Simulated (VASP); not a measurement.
## OsI: pressure against volume scale, fitted and tested on a withheld row

System: OsI, 1 Os and 1 I in the cell, space group Pm-3m. From the study “OsI: structure and properties in VASP”.

Method: AM05; plane waves and PAW (Os, I); invented cell; AM05; plane waves and PAW (Os, I); invented cell (VASP 6.6.1). Settings shared by all rows: PAW datasets (Os, I), PAW release PBE 64, 7×7×7 k-mesh, ENCUT 400 eV, ISMEAR -1, SIGMA 0.05 eV. Spin-orbit coupling is left out, and with elements this heavy it would split and shift bands near the Fermi level. The k-sampling is coarse for a metal, so the Fermi level, pressures and the shape of the cell carry errors. With an odd electron count and no spin the cell is a metal by construction. All values are for a static lattice at zero temperature.

Computed values, one withheld:

| volume scale | pressure (GPa) |
| --- | --- |
| 0.94 | 12.88 |
| 0.96 | 8.04 |
| 0.98 | ? |
| 1 | 0.03 |
| 1.02 | -3.20 |
| 1.04 | -6.07 |
| 1.06 | -8.64 |

**Question.** Fit the rows given and predict the pressure at volume scale = 0.98.

**Law.** The bulk modulus is B = −dP/d ln V, and it changes with volume, so the pressure is fitted as a parabola in u = ln(V/1). In symbols, P = c0 + c1 u + c2 u², with pressure in GPa.

**Fit.** Least squares on 6 rows gives c0 = 0.068744, c1 = -176.726 and c2 = 481.191.

| volume scale | u | computed | fit | computed − fit |
| --- | --- | --- | --- | --- |
| 0.94 | -0.061875 | 12.88 | 12.846 | 0.034 |
| 0.96 | -0.040822 | 8.04 | 8.085 | -0.045 |
| 1 | 0 | 0.03 | 0.069 | -0.039 |
| 1.02 | 0.019803 | -3.20 | -3.242 | 0.042 |
| 1.04 | 0.039221 | -6.07 | -6.122 | 0.052 |
| 1.06 | 0.058269 | -8.64 | -8.595 | -0.045 |

At V = 1, where u = 0, the slope gives B = −dP/d ln V = 177 GPa. The fit crosses zero pressure at u = 3.9e-4, V = 1.

**Prediction.** At volume scale = 0.98, u = -0.020203, so the law predicts 3.835 GPa. The computed value is 3.79 GPa, 0.045 below the prediction (1.2 % of it). The row lies between fitted rows, so this is an interpolation. The miss is about equal to the rms residual of the fit, 0.043.

Wall times in the study that this comes from, which may hold more runs than are used here (VASP, SCF, AM05, OsI, 2 atoms, k-mesh 7×7×7, cutoff 400 eV): 7 runs, 4.8 to 7.2 s each, on 1 MPI rank of Intel Xeon Platinum 8488C (Sapphire Rapids), shared host.

[Hosts, paths, dates, database ids (printed as entryN), source tags and the programs' standing remarks are cut or masked in the printed files.]

[A measured line is paired with the nearest computed mode of its activity, which favours agreement.]

[In band tables of VASP the shares of atoms and orbitals are scaled to a sum of 1 inside the atoms' spheres.]
